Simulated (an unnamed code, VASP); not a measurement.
# Cross-check of SiO2 (Quartz) between VASP and the unnamed code, part 2 of 3

Aim: how closely do two programs agree when they are given the same cell, functional and k mesh? The cell is taken from a series of runs on this material, whose earlier steps may have relaxed, scaled, displaced or heated it; both programs get it as it stands.

VASP 6.6.1 and the unnamed code.

So far: The starting structure; the unnamed code: dielectric response, PBEsol.

### 3. VASP: dielectric response, PBEsol

Level of this step: PBEsol; plane waves and PAW (Si, O) (VASP).

The same cell, functional and mesh now go to VASP, with its own data sets.

Lines of VASP's logs that name or quote its potential files are left out.

Input file INCAR:

```
SYSTEM = SiO2
PREC = Accurate
ENCUT = 520
EDIFF = 1E-08
NELM = 120
ISMEAR = 0
SIGMA = 0.01
LREAL = .FALSE.
ALGO = Normal
GGA = PS
NBANDS = 33
LORBIT = 11
LWAVE = .FALSE.
LCHARG = .FALSE.
ISIF = 2
LEPSILON = .TRUE.
LASPH = .TRUE.
GGA_COMPAT = .FALSE.
EFERMI = MIDGAP
KPAR = 2
```

Input file POSCAR:

```
SiO2
1.0
    4.9158000000      0.0000000000      0.0000000000
   -2.4579000000      4.2572076799      0.0000000000
    0.0000000000      0.0000000000      5.4091000000
Si O
3 6
Direct
    0.4697000000      0.4697000000      1.0000000000
    0.0000000000      0.5303000000      0.6666666667
    0.5303000000      0.0000000000      0.3333333333
    0.8538000000      0.2680000000      0.4523333333
    0.7320000000      0.5858000000      0.7856666667
    0.4142000000      0.1462000000      0.1190000000
    0.2680000000      0.8538000000      0.5476666667
    0.5858000000      0.7320000000      0.2143333333
    0.1462000000      0.4142000000      0.8810000000
```

Input file KPOINTS:

```
Automatic mesh
0
Gamma
5 5 4
0 0 0
```

PAW data sets: Si and O (PBE family, release 64).

Command:

```console
$ mpirun -np 2 vasp_std
```

Numbers of over 12 decimals in the logs are rounded to 6 here.

What it wrote:

```text
[banner, memory and clock lines left out]
running    2 mpi-ranks, on    1 nodes
 distrk:  each k-point on    1 cores,    2 groups
 distr:  one band on    1 cores,    1 groups

 POSCAR found type information on POSCAR SiO
 POSCAR found :  2 types and       9 ions
|                                                                             |
|               ----> ADVICE to this user running VASP <----                  |
|                                                                             |
|     You enforced a specific xc type in the INCAR file but a different       |
|     [... a line on the potential file left out ...]
|     I HOPE YOU KNOW WHAT YOU ARE DOING!                                     |
|                                                                             |

 LDA part: xc-table for (Slater+PW92), standard interpolation
 POSCAR, INCAR and KPOINTS ok, starting setup
 FFT: planning ... GRIDC
 FFT: planning ... GRID_SOFT
 FFT: planning ... GRID
 WAVECAR not read
 entering main loop
       N       E                     dE             d eps       ncg     rms          rms(c)
DAV:   1     0.273705306652E+03    0.27371E+03   -0.25502E+04  1122   0.135E+03
DAV:   2    -0.644926342871E+02   -0.33820E+03   -0.32662E+03  1439   0.305E+02
DAV:   3    -0.825814864018E+02   -0.18089E+02   -0.18020E+02  1428   0.758E+01
DAV:   4    -0.827784671135E+02   -0.19698E+00   -0.19679E+00  1412   0.887E+00
DAV:   5    -0.827814359917E+02   -0.29689E-02   -0.29680E-02  1420   0.107E+00    0.252E+01
DAV:   6    -0.740635580282E+02    0.87179E+01   -0.32417E+01  1303   0.304E+01    0.124E+01
DAV:   7    -0.739884044073E+02    0.75154E-01   -0.87685E-01  1404   0.467E+00    0.452E+00
DAV:   8    -0.739573245698E+02    0.31080E-01   -0.46788E-02  1372   0.164E+00    0.155E+00
DAV:   9    -0.739619017924E+02   -0.45772E-02   -0.18144E-02  1340   0.970E-01    0.332E-01
DAV:  10    -0.739636214049E+02   -0.17196E-02   -0.32234E-03  1364   0.299E-01    0.907E-02
DAV:  11    -0.739636004363E+02    0.20969E-04   -0.91280E-04  1388   0.174E-01    0.211E-02
DAV:  12    -0.739636055408E+02   -0.51045E-05   -0.36134E-05  1420   0.355E-02    0.136E-02
DAV:  13    -0.739636095784E+02   -0.40376E-05   -0.10792E-05  1356   0.172E-02    0.408E-03
DAV:  14    -0.739636100687E+02   -0.49033E-06   -0.52937E-07  1420   0.384E-03    0.103E-03
DAV:  15    -0.739636100727E+02   -0.39599E-08   -0.57930E-08  1388   0.122E-03
   1 F= -.73963610E+02 E0= -.73963610E+02  d E =0.000000E+00
 Linear response reoptimize wavefunctions to high precision
DAV:   1    -0.739636100631E+02    0.95588E-08   -0.13461E-08  1420   0.636E-04
DAV:   2    -0.739636100633E+02   -0.13097E-09   -0.27219E-10   972   0.951E-05
DAV:   3    -0.739636100632E+02    0.11005E-09   -0.21066E-11   940   0.313E-05
 Linear response G [H, r] |phi>, progress :
  Direction:   1
       N       E                     dE             d eps       ncg     rms
RMM:   1    -0.182617986575E+03   -0.18262E+03    0.18684E+02  2510   0.970E+01
RMM:   2    -0.172588048658E+03    0.10030E+02   -0.10276E+01  1952   0.181E+01
RMM:   3    -0.172672188511E+03   -0.84140E-01   -0.16948E-01  2018   0.210E+00
RMM:   4    -0.172675223329E+03   -0.30348E-02   -0.46123E-03  2117   0.335E-01
RMM:   5    -0.172675275037E+03   -0.51708E-04   -0.86749E-05  2124   0.596E-02
RMM:   6    -0.172675277161E+03   -0.21241E-05    0.88669E-05  2139   0.157E-02
RMM:   7    -0.172675277452E+03   -0.29005E-06    0.91911E-05  2140   0.998E-03
RMM:   8    -0.172675277649E+03   -0.19731E-06    0.90178E-05  2134   0.937E-03
RMM:   9    -0.172675277645E+03    0.41426E-08    0.89874E-05  2121   0.929E-03
RMM:  10    -0.172675277622E+03    0.22670E-07    0.90227E-05  2113   0.929E-03
 Linear response G [H, r] |phi>, progress :
  Direction:   2
       N       E                     dE             d eps       ncg     rms
RMM:   1    -0.182436522536E+03   -0.18244E+03    0.18476E+02  2515   0.969E+01
RMM:   2    -0.172754423176E+03    0.96821E+01   -0.99191E+00  1947   0.179E+01
RMM:   3    -0.172838827152E+03   -0.84404E-01   -0.16082E-01  2018   0.207E+00
RMM:   4    -0.172841925062E+03   -0.30979E-02   -0.46395E-03  2118   0.334E-01
RMM:   5    -0.172841980465E+03   -0.55403E-04   -0.21315E-04  2135   0.585E-02
RMM:   6    -0.172841980548E+03   -0.83092E-07   -0.30626E-05  2140   0.158E-02
RMM:   7    -0.172841979694E+03    0.85465E-06   -0.16273E-05  2140   0.104E-02
RMM:   8    -0.172841979491E+03    0.20234E-06   -0.14014E-05  2132   0.982E-03
RMM:   9    -0.172841979471E+03    0.19808E-07   -0.14423E-05  2119   0.975E-03
RMM:  10    -0.172841979464E+03    0.76026E-08   -0.19134E-05  2113   0.975E-03
 Linear response G [H, r] |phi>, progress :
  Direction:   3
       N       E                     dE             d eps       ncg     rms
RMM:   1    -0.181744178051E+03   -0.18174E+03    0.18909E+02  2518   0.967E+01
RMM:   2    -0.172622118567E+03    0.91221E+01   -0.10379E+01  1937   0.182E+01
RMM:   3    -0.172706562568E+03   -0.84444E-01   -0.17187E-01  2028   0.212E+00
RMM:   4    -0.172710208127E+03   -0.36456E-02   -0.46750E-03  2118   0.344E-01
RMM:   5    -0.172710319893E+03   -0.11177E-03   -0.28141E-04  2130   0.605E-02
RMM:   6    -0.172710329825E+03   -0.99320E-05   -0.16799E-04  2133   0.161E-02
RMM:   7    -0.172710329960E+03   -0.13508E-06   -0.16227E-04  2130   0.102E-02
[...]
RMM:   7    -0.493729942818E+00   -0.38161E-09   -0.97878E-08  1847   0.526E-04
 change of polarisation eV/A/(eV/A) component  1 :     0.987    -0.027    -0.002
 dielectric tensor                  component  1 :     2.578    -0.043    -0.003
 Linear response to external field (no local field effect), progress :
  Direction:   2
       N       E                     dE             d eps       ncg     rms          rms(c)
RMM:   1    -0.492799143621E+00   -0.49280E+00   -0.12681E+00  2049   0.291E+00
RMM:   2    -0.495362747840E+00   -0.25636E-02   -0.10723E-02  1977   0.480E-01
RMM:   3    -0.495471163520E+00   -0.10842E-03   -0.17436E-04  2060   0.539E-02
RMM:   4    -0.495474872491E+00   -0.37090E-05   -0.54904E-06  2087   0.869E-03
RMM:   5    -0.495474981998E+00   -0.10951E-06   -0.33784E-07  2105   0.187E-03
RMM:   6    -0.495474987433E+00   -0.54348E-08   -0.86947E-08  1993   0.717E-04
 change of polarisation eV/A/(eV/A) component  2 :    -0.027     0.991    -0.007
 dielectric tensor                  component  2 :    -0.043     2.584    -0.011
 Linear response to external field (no local field effect), progress :
  Direction:   3
       N       E                     dE             d eps       ncg     rms          rms(c)
RMM:   1    -0.496103720241E+00   -0.49610E+00   -0.12893E+00  2034   0.291E+00
RMM:   2    -0.498640612147E+00   -0.25369E-02   -0.10727E-02  1971   0.478E-01
RMM:   3    -0.498750630288E+00   -0.11002E-03   -0.17546E-04  2044   0.538E-02
RMM:   4    -0.498754478996E+00   -0.38487E-05   -0.53365E-06  2095   0.859E-03
RMM:   5    -0.498754590073E+00   -0.11108E-06   -0.33923E-07  2089   0.182E-03
RMM:   6    -0.498754596826E+00   -0.67533E-08   -0.93801E-08  1976   0.688E-04
 change of polarisation eV/A/(eV/A) component  3 :    -0.002    -0.007     0.998
 dielectric tensor                  component  3 :    -0.003    -0.011     2.595
 Linear response to external field, progress :
  Direction:   1
       N       E                     dE             d eps       ncg     rms          rms(c)
RMM:   1    -0.491890719729E+00   -0.49189E+00   -0.12639E+00  3973   0.290E+00
RMM:   2    -0.494492388014E+00   -0.26017E-02   -0.10606E-02  3851   0.478E-01    0.127E+00
RMM:   3    -0.471746451410E+00    0.22746E-01   -0.45667E-02  4037   0.979E-01    0.701E-01
RMM:   4    -0.480136907603E+00   -0.83905E-02   -0.78000E-03  3981   0.489E-01    0.284E-01
RMM:   5    -0.496348040119E+00   -0.16211E-01   -0.32186E-03  4049   0.308E-01    0.566E-02
RMM:   6    -0.499148564105E+00   -0.28005E-02   -0.32727E-04  3966   0.765E-02    0.150E-02
RMM:   7    -0.499521784192E+00   -0.37322E-03    0.30102E-06  4085   0.205E-02    0.620E-03
RMM:   8    -0.499779531688E+00   -0.25775E-03   -0.25429E-06  3878   0.806E-03    0.154E-03
RMM:   9    -0.499819066479E+00   -0.39535E-04    0.54979E-07  4107   0.241E-03    0.418E-04
RMM:  10    -0.499818749262E+00    0.31722E-06    0.13886E-06  4108   0.101E-03    0.110E-04
RMM:  11    -0.499818420471E+00    0.32879E-06   -0.75909E-07  4029   0.554E-04    0.573E-05
RMM:  12    -0.499818117714E+00    0.30276E-06    0.23547E-06  3915   0.521E-04    0.390E-05
RMM:  13    -0.499818266699E+00   -0.14898E-06    0.66000E-07  3758   0.497E-04    0.161E-05
RMM:  14    -0.499818168979E+00    0.97719E-07    0.20250E-07  3658   0.487E-04    0.944E-06
 change of polarisation eV/A/(eV/A) component  1 :     0.916    -0.019     0.003
 dielectric tensor                  component  1 :     2.464    -0.030     0.005
 Linear response to external field, progress :
  Direction:   2
       N       E                     dE             d eps       ncg     rms          rms(c)
RMM:   1    -0.491934327473E+00   -0.49193E+00   -0.12643E+00  6137   0.290E+00
RMM:   2    -0.494491520522E+00   -0.25572E-02   -0.10622E-02  5959   0.478E-01    0.127E+00
RMM:   3    -0.471760141588E+00    0.22731E-01   -0.45708E-02  6257   0.979E-01    0.701E-01
RMM:   4    -0.480236296888E+00   -0.84762E-02   -0.87332E-03  6147   0.489E-01    0.284E-01
RMM:   5    -0.496400126922E+00   -0.16164E-01   -0.37396E-03  6290   0.308E-01    0.566E-02
RMM:   6    -0.499143703034E+00   -0.27436E-02   -0.29982E-04  6150   0.765E-02    0.150E-02
RMM:   7    -0.499525050942E+00   -0.38135E-03   -0.19040E-05  6293   0.206E-02    0.620E-03
RMM:   8    -0.499778980258E+00   -0.25393E-03   -0.29443E-06  6029   0.803E-03    0.153E-03
RMM:   9    -0.499819501921E+00   -0.40522E-04   -0.23932E-06  6350   0.239E-03    0.419E-04
RMM:  10    -0.499819153579E+00    0.34834E-06   -0.34094E-06  6355   0.101E-03    0.999E-05
RMM:  11    -0.499818593123E+00    0.56046E-06    0.50191E-07  6274   0.547E-04    0.551E-05
RMM:  12    -0.499818361063E+00    0.23206E-06    0.10961E-06  6108   0.519E-04    0.375E-05
RMM:  13    -0.499818494958E+00   -0.13389E-06    0.76266E-07  5928   0.496E-04    0.152E-05
RMM:  14    -0.499818409464E+00    0.85494E-07    0.60349E-08  5750   0.488E-04    0.934E-06
 change of polarisation eV/A/(eV/A) component  2 :     0.000     0.916     0.000
 dielectric tensor                  component  2 :     0.000     2.464     0.000
 Linear response to external field, progress :
  Direction:   3
       N       E                     dE             d eps       ncg     rms          rms(c)
RMM:   1    -0.496103679832E+00   -0.49610E+00   -0.12893E+00  2275   0.291E+00
RMM:   2    -0.498640635743E+00   -0.25370E-02   -0.10729E-02  2210   0.478E-01    0.124E+00
RMM:   3    -0.481008687985E+00    0.17632E-01   -0.30743E-02  2302   0.829E-01    0.704E-01
RMM:   4    -0.492773266853E+00   -0.11765E-01   -0.98390E-03  2266   0.511E-01    0.235E-01
RMM:   5    -0.506695458541E+00   -0.13922E-01   -0.19577E-03  2313   0.240E-01    0.535E-02
RMM:   6    -0.509368497577E+00   -0.26730E-02   -0.12585E-05  2247   0.695E-02    0.106E-02
RMM:   7    -0.509714269812E+00   -0.34577E-03   -0.18884E-05  2357   0.152E-02    0.560E-03
RMM:   8    -0.509968497574E+00   -0.25423E-03   -0.21089E-06  2204   0.748E-03    0.153E-03
RMM:   9    -0.509983527694E+00   -0.15030E-04    0.58471E-06  2357   0.234E-03    0.353E-04
RMM:  10    -0.509987490579E+00   -0.39629E-05   -0.15091E-06  2307   0.896E-04    0.142E-04
RMM:  11    -0.509985648031E+00    0.18425E-05   -0.33568E-06  2289   0.551E-04    0.439E-05
RMM:  12    -0.509985748779E+00   -0.10075E-06   -0.31267E-06  2126   0.491E-04    0.571E-06
 change of polarisation eV/A/(eV/A) component  3 :    -0.001    -0.007     0.936
 dielectric tensor                  component  3 :    -0.002    -0.011     2.496
 Born effective charges drift removed
```

OUTCAR, selected parts (step 3):

```text
ion  position               nearest neighbor table
   1  0.470  0.470  0.000-   6 1.61   9 1.61   8 1.61   5 1.61   3 3.06   3 3.06   2 3.06   2 3.06

  LATTYP: Found a hexagonal cell.
 ALAT       =     4.9158000000
 C/A-ratio  =     1.1003498922

 Subroutine GETGRP returns: Found  6 space group operations
 (whereof  2 operations were pure point group operations)

The static configuration has the point symmetry C_2 .
 The point group associated with its full space group is D_3 .

 Found     17 irreducible k-points:

   k-points           NKPTS =     17   k-points in BZ     NKDIM =     17   number of bands    NBANDS=     33

   dimension x,y,z NGX =    40 NGY =   40 NGZ =   40
   dimension x,y,z NGXF=    80 NGYF=   80 NGZF=   80

   ENCUT  =  520.0 eV  38.22 Ry    6.18 a.u.   9.14  9.14 10.06*2*pi/ulx,y,z

   NELECT =      48.0000    total number of electrons

 k-points in reciprocal lattice and weights: Automatic mesh
   0.00000000  0.00000000  0.00000000       0.010
   0.20000000  0.00000000  0.00000000       0.060
   0.40000000 -0.00000000  0.00000000       0.060
   0.20000000  0.20000000  0.00000000       0.060
   0.40000000  0.20000000  0.00000000       0.060
   0.00000000  0.00000000  0.25000000       0.020
   0.20000000  0.00000000  0.25000000       0.060
   0.00000000  0.20000000  0.25000000       0.060
   0.40000000 -0.00000000  0.25000000       0.060
[...]
0.20000000  0.20000000  0.50000000       0.060
   0.40000000  0.20000000  0.50000000       0.060

 average (electrostatic) potential at core
       1 -86.1404       2 -86.1405       3 -86.1405       4 -72.3392       5 -72.3392
       6 -72.3392       7 -72.3392       8 -72.3392       9 -72.3392

  Total        3.4137561      3.4137561      3.4278837      0.0000000     -0.0000000      0.0000000
  in kB       48.3168947     48.3168947     48.5168520      0.0000000     -0.0000000      0.0000000
  external PRESSURE =      48.3835471 kB  Pullay stress =       0.0000000 kB

  energy-cutoff  :      520.00
  volume of cell :      113.20
      direct lattice vectors                 reciprocal lattice vectors
     4.915800000  0.000000000  0.000000000     0.203425689  0.117447876  0.000000000
    -2.457900000  4.257207680  0.000000000     0.000000000  0.234895752  0.000000000
     0.000000000  0.000000000  5.409100000     0.000000000  0.000000000  0.184873639

 POSITION                                       TOTAL-FORCE (eV/Angst)
 -----------------------------------------------------------------------------------
      1.15448      1.99961      0.00000         0.005413      0.009375      0.000000
     -1.30342      2.25760      3.60607         0.005413     -0.009375      0.000000
      2.60685      0.00000      1.80303        -0.010825     -0.000000      0.000000
      3.53839      1.14093      2.44672         0.271862     -0.008684     -0.139210
      2.15853      2.49387      4.24975        -0.128410      0.239782     -0.139210
      1.67678      0.62240      0.64368        -0.143452     -0.231098     -0.139210
     -0.78112      3.63480      2.96238        -0.143452      0.231098      0.139210
      1.08049      3.11628      1.15935         0.271862      0.008684      0.139210
     -0.29937      1.76334      4.76542        -0.128410     -0.239782      0.139210
 -----------------------------------------------------------------------------------
    total drift:                               -0.000002     -0.000004     -0.000000

 MACROSCOPIC STATIC DIELECTRIC TENSOR (including local field effects in DFT)
 ------------------------------------------------------
           2.463987     0.000000     0.000000
           0.000000     2.463987     0.000000
           0.000000     0.000000     2.496003
 ------------------------------------------------------

 PIEZOELECTRIC TENSOR (including local field effects)  for field in x, y, z        (C/m^2)
          XX          YY          ZZ          XY          YZ          ZX
  --------------------------------------------------------------------------------
  x     0.14614    -0.14614     0.00000     0.00000     0.06762     0.00000
  y     0.00000     0.00000     0.00000    -0.14614     0.00000    -0.06762
  z     0.00000     0.00000     0.00000    -0.00000     0.00000     0.00000

 BORN EFFECTIVE CHARGES (including local field effects) (in |e|, cummulative output)
 ---------------------------------------------------------------------------------
 ion    1
    1     3.46911    -0.29092    -0.25241
    2    -0.29092     3.13319     0.14573
    3     0.21763    -0.12565     3.41984
 ion    2
    1     3.46911     0.29092     0.25241
    2     0.29092     3.13319     0.14573
    3    -0.21763    -0.12565     3.41984
 ion    3
    1     2.96523     0.00000     0.00000
    2     0.00000     3.63708    -0.29146
    3    -0.00000     0.25130     3.41984
 ion    4
    1    -1.30872    -0.50878    -0.33206
    2    -0.45701    -1.99243    -0.70067
    3    -0.27435    -0.73914    -1.70992
 ion    5
    1    -2.23970    -0.08050     0.77283
    2    -0.02872    -1.06145     0.06277
    3     0.77729     0.13197    -1.70992
 ion    6
    1    -1.40331     0.51162    -0.44077
    2     0.56339    -1.89785     0.63791
    3    -0.50294     0.60717    -1.70992
 ion    7
    1    -1.40331    -0.51162     0.44077
    2    -0.56339    -1.89785     0.63791
    3     0.50294     0.60717    -1.70992
 ion    8
    1    -1.30872     0.50878     0.33206
    2     0.45701    -1.99243    -0.70067
    3     0.27435    -0.73914    -1.70992
 ion    9
    1    -2.23970     0.08050    -0.77283
    2     0.02872    -1.06145     0.06277
    3    -0.77729     0.13197    -1.70992
```

### 4. Differences

Known differences besides the potentials themselves: fixed occupations in the unnamed code, narrow Gaussian smearing in VASP; the cutoff is 420 eV in the unnamed code and 520 eV in VASP; the unnamed code makes its cores anew for this functional, VASP keeps those of its PBE data sets. Total energies have different zeros and are not compared.

Both answers:

```
quantity  unnamed  VASP  difference
   ε∞ xx    2.48  2.46     +0.48 %
   ε∞ yy    2.48  2.46     +0.48 %
   ε∞ zz    2.51  2.50     +0.49 %
```

[end of part 2 of 3]

[Lines on the potential files, build, host, timing and source positions are cut from VASP's logs without a mark.]

[Logs are printed without paths, hosts, clocks, repeated set-up lines and the standing remarks that a program may print on its own settings, such as how far it seeks lower states.]

[Hosts, paths, dates, database ids (printed as entryN), source tags and the programs' standing remarks are cut or masked in the printed files.]

[VASP runs that did not converge can be left out without a line of their own.]
